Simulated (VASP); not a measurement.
# Tb3Ag (Pm-3m) in VASP: reference runs

Aim: a first look at Tb3Ag with PBE, on the cell as given and on a disturbed one.

All numbers are computed with VASP 6.6.1; they aren't measurements. Logs are shortened: lines on timing, memory, paths and dates and some standing lists are left out, and cuts for length are marked.

**1. The structure**

It takes space group Pm-3m (No. 221, cubic). Conventional cell: a = 4.800 Å, b = 4.800 Å, c = 4.800 Å, α = 90.00°, β = 90.00°, γ = 90.00°. Tb (site symmetry 4/mmm) is surrounded by 8 Tb at 3.39 Å and 4 Ag at 3.39 Å. Around Ag (site symmetry m-3m) lie 12 Tb at 3.39 Å.

The cell comes from a database or a generator and needn't be the stable form of this composition.

**2. Single point, PBE, collinear spin, ferromagnetic start**

INCAR

```
SYSTEM = Tb3Ag
ALGO = Normal
EDIFF = 1E-7
ENCUT = 520
GGA = PE
ISIF = 2
ISMEAR = -1
ISPIN = 2
LASPH = .True.
LCHARG = .False.
LMAXMIX = 6
LORBIT = 11
LREAL = .False.
LWAVE = .False.
MAGMOM = 6 6 6 0
NBANDS = 46
NELM = 150
PREC = Accurate
SIGMA = 0.05
```

KPOINTS

```
k-points
0
Gamma
  6 6 6
  0 0 0
```

POSCAR

```
Tb3Ag
1.0
    4.8002650000      0.0000000000      0.0000000000
    0.0000000000      4.8002650000      0.0000000000
    0.0000000000      0.0000000000      4.8002650000
Tb Ag
3 1
Direct
    0.5000000000      0.5000000000      0.0000000000
    0.5000000000      0.0000000000      0.5000000000
    0.0000000000      0.5000000000      0.5000000000
    0.0000000000      0.0000000000      0.0000000000
```

Potentials or basis: VASP PAW PBE potentials, release 64 (Tb, Ag).

Run with:

```console
$ cat potpaw_PBE.64/Tb/POTCAR potpaw_PBE.64/Ag/POTCAR > POTCAR
$ mpirun -np 1 vasp_std > vasp.out
```

OUTCAR:

```text
SYSTEM = Tb3Ag
   EDIFF = 1E-7
   ENCUT = 520
   GGA = PE
   ISIF = 2
   ISMEAR = -1
   ISPIN = 2
   LASPH = .True.
   LORBIT = 11
   LREAL = .False.
   NELM = 150
   PREC = Accurate

 ion  position               nearest neighbor table
   1  0.500  0.500  0.000-   2 3.39   3 3.39   4 3.39   2 3.39   3 3.39   2 3.39   4 3.39   2 3.39
                             3 3.39   4 3.39   3 3.39   4 3.39
   2  0.500  0.000  0.500-   1 3.39   3 3.39   4 3.39   1 3.39   4 3.39   1 3.39   3 3.39   1 3.39
                             3 3.39   4 3.39   4 3.39   3 3.39
   3  0.000  0.500  0.500-   1 3.39   2 3.39   4 3.39   1 3.39   4 3.39   2 3.39   4 3.39   4 3.39
                             1 3.39   2 3.39   1 3.39   2 3.39
   4  0.000  0.000  0.000-   1 3.39   2 3.39   3 3.39   2 3.39   3 3.39   1 3.39   3 3.39   3 3.39
                             1 3.39   2 3.39   2 3.39   1 3.39

  LATTYP: Found a simple cubic cell.
 ALAT       =     4.8002650000

  Lattice vectors:

 A1 = (   4.8002650000,   0.0000000000,   0.0000000000)
 A2 = (   0.0000000000,   4.8002650000,   0.0000000000)
 A3 = (   0.0000000000,   0.0000000000,   4.8002650000)

Analysis of symmetry for initial positions (statically):
=====================================================================
 Subroutine PRICEL returns:
 Original cell was already a primitive cell.

 Routine SETGRP: Setting up the symmetry group for a
 simple cubic supercell.

 Subroutine GETGRP returns: Found 48 space group operations
 (whereof 48 operations were pure point group operations)
 out of a pool of 48 trial point group operations.

The static configuration has the point symmetry O_h .

Analysis of symmetry for dynamics (positions and initial velocities):
=====================================================================
 Subroutine PRICEL returns:
 Original cell was already a primitive cell.

 Routine SETGRP: Setting up the symmetry group for a
 simple cubic supercell.

 Subroutine GETGRP returns: Found 48 space group operations
 (whereof 48 operations were pure point group operations)
 out of a pool of 48 trial point group operations.

The dynamic configuration has the point symmetry O_h .

Analysis of structural, dynamic, and magnetic symmetry:
=====================================================================
 Subroutine PRICEL returns:
 Original cell was already a primitive cell.

 Routine SETGRP: Setting up the symmetry group for a
 simple cubic supercell.

 Subroutine GETGRP returns: Found 48 space group operations
 (whereof 48 operations were pure point group operations)
 out of a pool of 48 trial point group operations.

The overall configuration has the point symmetry O_h .

 Subroutine INISYM returns: Found 48 space group operations
 (whereof 48 operations are pure point group operations),
 and found     1 'primitive' translations

----------------------------------------------------------------------------------------

                                     Primitive cell

  volume of cell :     110.6103

  direct lattice vectors                    reciprocal lattice vectors
     4.800265000  0.000000000  0.000000000     0.208321832  0.000000000  0.000000000
     0.000000000  4.800265000  0.000000000     0.000000000  0.208321832  0.000000000
     0.000000000  0.000000000  4.800265000     0.000000000  0.000000000  0.208321832

  length of vectors
     4.800265000  4.800265000  4.800265000     0.208321832  0.208321832  0.208321832

  position of ions in fractional coordinates (direct lattice)
     0.500000000  0.500000000  0.000000000
     0.500000000  0.000000000  0.500000000
     0.000000000  0.500000000  0.500000000
     0.000000000  0.000000000  0.000000000

  ion indices of the primitive-cell ions
   primitive index   ion index
                 1           1
                 2           2
                 3           3
                 4           4

----------------------------------------------------------------------------------------

 KPOINTS: k-points

Automatic generation of k-mesh.
[... 23 lines left out ...]
  0.000000  0.000000  0.000000      1.000000
  0.166667  0.000000  0.000000      6.000000
  0.333333  0.000000  0.000000      6.000000
  0.500000  0.000000  0.000000      3.000000
  0.166667  0.166667  0.000000     12.000000
  0.333333  0.166667  0.000000     24.000000
[... 12 lines left out ...]
  0.500000  0.500000  0.333333      6.000000
  0.500000  0.500000  0.500000      1.000000
   k-points           NKPTS =     20   k-points in BZ     NKDIM =     20   number of bands    NBANDS=     46
   number of dos      NEDOS =    301   number of ions     NIONS =      4
   total plane-waves  NPLWV =  46656
   dimension x,y,z NGX =    36 NGY =   36 NGZ =   36
   dimension x,y,z NGXF=    72 NGYF=   72 NGZF=   72
   ions per type =               3   1
   NGX,Y,Z   is equivalent  to a cutoff of  12.47, 12.47, 12.47 a.u.
   NGXF,Y,Z  is equivalent  to a cutoff of  24.94, 24.94, 24.94 a.u.
 SYSTEM =  Tb3Ag
   PREC   = accura    normal or accurate (medium, high low for compatibility)
   ISTART =      0    job   : 0-new  1-cont  2-samecut
   ICHARG =      2    charge: 1-file 2-atom 10-const
   ISPIN  =      2    spin polarized calculation?
   LNONCOLLINEAR =      F non collinear calculations
   LSORBIT =      F    spin-orbit coupling
   LASPH  =      T    aspherical Exc in radial PAW
   ENCUT  =  520.0 eV  38.22 Ry    6.18 a.u.   8.93  8.93  8.93*2*pi/ulx,y,z
   NELM   =    150;   NELMIN=  2; NELMDL= -5     # of ELM steps
   EDIFF  = 0.1E-06   stopping-criterion for ELM
   LREAL  =      F    real-space projection
   EDIFFG = 0.1E-05   stopping-criterion for IOM
   NSW    =      0    number of steps for IOM
   IBRION =     -1    ionic relax: 0-MD 1-quasi-New 2-CG
   NFREE  =      0    steps in history (QN), initial steepest desc. (CG)
   ISIF   =      2    stress and relaxation
   ISYM   =      2    0-nonsym 1-usesym 2-fastsym
   POTIM  = 0.5000    time-step for ionic-motion
   TEBEG  =    0.0;   TEEND  =   0.0 temperature during run
   PSTRESS=    0.0 pullay stress
   NELECT =      68.0000    total number of electrons
   NUPDOWN=      -1.0000    fix difference up-down
   EMIN   =  10.00;   EMAX   =-10.00  energy-range for DOS
   EFERMI =   0.00;   METHOD = LEGACY
   ISMEAR =    -1;   SIGMA  =   0.05  broadening in eV -4-tet -1-fermi 0-gaus
   EFERMI_NEDOS =   21; number of points for ismear=-14 and -15
   IALGO  =     38    algorithm
   IMIX   =      4    mixing-type and parameters
     AMIX     =   0.40;   BMIX     =  1.00
     AMIX_MAG =   1.60;   BMIX_MAG =  1.00
  volume/ion in A,a.u.               =      27.65       186.61
  Fermi-wavevector in a.u.,A,eV,Ry     =   1.392021  2.630539 26.364331  1.937724
  Thomas-Fermi vector in A             =   2.515804
   LORBIT       =     11    0 simple, 1 ext, 2 COOP (PROOUT), +10 PAW based schemes
   GGA     = PE    functional components
   LHFCALC =     F    Hartree Fock is set to
   AEXX    =    0.0000 exact exchange contribution
   IVDW    =     0    specifies the selected vdW correction
   LEPSILON=     F    determine dielectric tensor
   LRPA    =     F    only Hartree local field effects (RPA)
 spin polarized calculation
  energy-cutoff  :      520.00
  volume of cell :      110.61
 maximum number of plane-waves:      3016
 NGX is ok and might be reduce to    36
   NGX = 17   NGY = 17   NGZ = 17

 number of electron      67.9999950 magnetization      18.2755687

 Free energy of the ion-electron system (eV)
  ---------------------------------------------------
  ext. energy  EPLUGINS =         0.00000000
  ---------------------------------------------------
  free energy    TOTEN  =       -31.48991567 eV

  energy without entropy =      -31.34519723  energy(sigma->0) =      -31.41755645

 E-fermi :   3.8945     XC(G=0): -10.5165

 val. band max:        3.8940604332   @ k =   0.3333   0.0000   0.0000
 cond. band min:       3.8973105217   @ k =   0.3333   0.3333   0.1667
 fundamental gap:      0.0032500885
 Fermi energy:         3.8945220293

 spin component 1

 k-point     1 :       0.0000    0.0000    0.0000
  band No.  band energies     occupation
      1     -42.2962      1.00000
      2     -42.1821      1.00000
      3     -42.1821      1.00000
      4     -19.2778      1.00000
      5     -19.2778      1.00000
      6     -19.2778      1.00000
[... 969 lines left out ...]
     45       4.5838      0.00000
     46       5.4161      0.00000
 Fermi energy:         3.8945220293

 spin component 2

 k-point     1 :       0.0000    0.0000    0.0000
  band No.  band energies     occupation
      1     -39.6892      1.00000
      2     -39.5525      1.00000
      3     -39.5525      1.00000
      4     -17.4332      1.00000
      5     -17.4332      1.00000
      6     -17.4332      1.00000
[... 969 lines left out ...]
     45       5.1662      0.00000
     46       6.2568      0.00000

------------------------ aborting loop because EDIFF is reached ----------------------------------------

  FORCE on cell =-STRESS in cart. coord.  units (eV):
  Direction    XX          YY          ZZ          XY          YZ          ZX
  --------------------------------------------------------------------------------------
  -------------------------------------------------------------------------------------
  Total        0.3072202      0.3072202      0.3072202      0.0000000      0.0000000     -0.0000000
  in kB        4.4500485      4.4500485      4.4500485      0.0000000      0.0000000     -0.0000000
  external PRESSURE =       4.4500485 kB  Pullay stress =       0.0000000 kB

 VOLUME and BASIS-vectors are now :
 -----------------------------------------------------------------------------
  energy-cutoff  :      520.00
  volume of cell :      110.61
      direct lattice vectors                 reciprocal lattice vectors
     4.800265000  0.000000000  0.000000000     0.208321832  0.000000000  0.000000000
     0.000000000  4.800265000  0.000000000     0.000000000  0.208321832  0.000000000
     0.000000000  0.000000000  4.800265000     0.000000000  0.000000000  0.208321832

 POSITION                                       TOTAL-FORCE (eV/Angst)
 -----------------------------------------------------------------------------------
      2.40013      2.40013      0.00000         0.000000      0.000000      0.000000
      2.40013      0.00000      2.40013         0.000000      0.000000      0.000000
      0.00000      2.40013      2.40013         0.000000      0.000000      0.000000
      0.00000      0.00000      0.00000         0.000000      0.000000      0.000000
 -----------------------------------------------------------------------------------
    total drift:                                0.000000      0.000000      0.000000

  FREE ENERGIE OF THE ION-ELECTRON SYSTEM (eV)
  ---------------------------------------------------
  free  energy   TOTEN  =       -31.4899156713 eV

  energy  without entropy=      -31.3451972308  energy(sigma->0) =      -31.41755645

 total charge

# of ion       s       p       d       f       tot
--------------------------------------------------
    1        2.082   5.601   0.524   8.135  16.342
    2        2.082   5.601   0.524   8.135  16.342
    3        2.082   5.601   0.524   8.135  16.342
    4        0.508   0.287   9.041   0.000   9.836
--------------------------------------------------
tot          6.755  17.089  10.612  24.405  58.861

 magnetization (x)

# of ion       s       p       d       f       tot
--------------------------------------------------
    1        0.006  -0.045   0.141   5.656   5.758
    2        0.006  -0.045   0.141   5.656   5.758
    3        0.006  -0.045   0.141   5.656   5.758
    4       -0.018   0.015   0.018   0.000   0.016
--------------------------------------------------
tot         -0.000  -0.121   0.442  16.969  17.289
```

It took 15 min on 1 thread of Intel Xeon Platinum 8488C (Sapphire Rapids), shared host; peak memory 0.37 GiB.

What came out:

| Item | Value |
| --- | --- |
| Free energy | -31.4899 eV |
| Pressure | 0.4 GPa |
| Band gap on the k mesh | none (metal or under the smearing width) |
| Net moment | 18.28 μB per cell |
| Site moments | Tb +5.76; Ag +0.02 μB |
| Valence electrons inside the program's atomic spheres | Tb 16.34; Ag 9.84 |

Caveat: the magnetic or orbital state may not be the lowest; spin-orbit coupling is left out, which moves the levels of the heavy elements; without U or exact exchange the f levels are misplaced, which can close gaps and shift moments and volumes.

**3. Single point, PBE, collinear spin, ferromagnetic start (atoms moved at random, drawn with an rms of 0.05 Å)**

INCAR

```
ALGO = Normal
EDIFF = 1E-7
ENCUT = 520
GGA = PE
ISIF = 2
ISMEAR = -1
ISPIN = 2
LASPH = T
LCHARG = T
LELF = T
LMAXMIX = 6
LORBIT = 11
LREAL = F
LVHAR = T
LWAVE = F
MAGMOM = 6 6 6 0
NBANDS = 46
NELM = 150
PREC = Accurate
SIGMA = 0.05
```

KPOINTS

```
k-points
0
Gamma
  6 6 6
```

POSCAR

```
Tb3Ag
1.0
    4.8002650000      0.0000000000      0.0000000000
    0.0000000000      4.8002650000      0.0000000000
    0.0000000000      0.0000000000      4.8002650000
Tb Ag
3 1
Direct
    0.5063520000      0.5068310000      0.0055220000
    0.4944240000     -0.0036410000      0.5037580000
   -0.0062760000      0.4966390000      0.5041820000
    0.0040120000     -0.0057340000     -0.0001010000
```

Potentials or basis: VASP PAW PBE potentials, release 64 (Tb, Ag).

Run with:

```console
$ cat potpaw_PBE.64/Tb/POTCAR potpaw_PBE.64/Ag/POTCAR > POTCAR
$ mpirun -np 1 vasp_std > vasp.out
```

Run time: 72 min. Hardware: 1 thread of Intel Xeon 6975P-C (Granite Rapids), shared host; peak memory 0.9 GiB.

It converged, with:

* Free energy: -31.4825 eV
* Pressure: 0.5 GPa
* Largest force: 0.195 eV/Å
* Band gap on the k mesh: none (metal or under the smearing width)
* Net moment: 18.28 μB per cell
* Site moments: Tb +5.76; Ag +0.02 μB
* Valence electrons inside the program's atomic spheres: Tb 16.34; Ag 9.84

Forces in eV/Å, atoms in the order of the input:
```
Tb  -0.104 -0.107 -0.052
Tb  -0.043  0.125  0.012
Tb   0.187 -0.055  0.009
Ag  -0.040  0.037  0.030
```

Levels at points of the mesh, in eV from the Fermi level:
Spin up:
```csv
k point,band 41,band 42,band 43,band 44,band 45,band 46
"(0.00, 0.00, 0.00)",-0.41,-0.41,-0.40,-0.35,-0.35,2.40
"(0.50, 0.00, 0.00)",-1.41,-0.24,-0.16,-0.16,1.09,1.50
"(0.00, 0.50, 0.00)",-1.41,-0.24,-0.16,-0.16,1.10,1.50
"(0.00, 0.00, 0.50)",-1.41,-0.25,-0.17,-0.16,1.11,1.50
"(0.50, 0.50, 0.00)",-1.94,-0.78,-0.37,0.30,0.34,0.34
"(0.00, 0.50, 0.50)",-1.94,-0.79,-0.36,0.30,0.35,0.35
"(0.50, 0.00, 0.50)",-1.94,-0.78,-0.36,0.30,0.35,0.35
"(0.50, 0.50, 0.50)",-1.35,-1.35,0.69,0.69,0.69,1.47
```
Spin down:
```csv
k point,band 21,band 22,band 23,band 24,band 25,band 26,band 27,band 28
"(0.00, 0.00, 0.00)",-0.05,-0.05,0.07,0.08,0.08,0.24,0.24,0.25
"(0.50, 0.00, 0.00)",-0.34,-0.27,-0.05,-0.03,-0.03,0.02,0.15,0.15
"(0.00, 0.50, 0.00)",-0.34,-0.27,-0.05,-0.04,-0.03,0.02,0.15,0.15
"(0.00, 0.00, 0.50)",-0.34,-0.27,-0.05,-0.04,-0.04,0.02,0.15,0.15
"(0.50, 0.50, 0.00)",-0.50,-0.42,-0.20,-0.20,-0.03,-0.03,0.04,0.20
"(0.00, 0.50, 0.50)",-0.50,-0.42,-0.20,-0.20,-0.03,-0.03,0.04,0.20
"(0.50, 0.00, 0.50)",-0.50,-0.42,-0.20,-0.20,-0.03,-0.03,0.04,0.20
"(0.50, 0.50, 0.50)",-0.70,-0.23,-0.23,-0.23,-0.01,0.00,0.00,0.00
```

Caveat: the magnetic or orbital state may not be the lowest; spin-orbit coupling is left out, which moves the levels of the heavy elements; without U or exact exchange the f levels are misplaced, which can close gaps and shift moments and volumes.
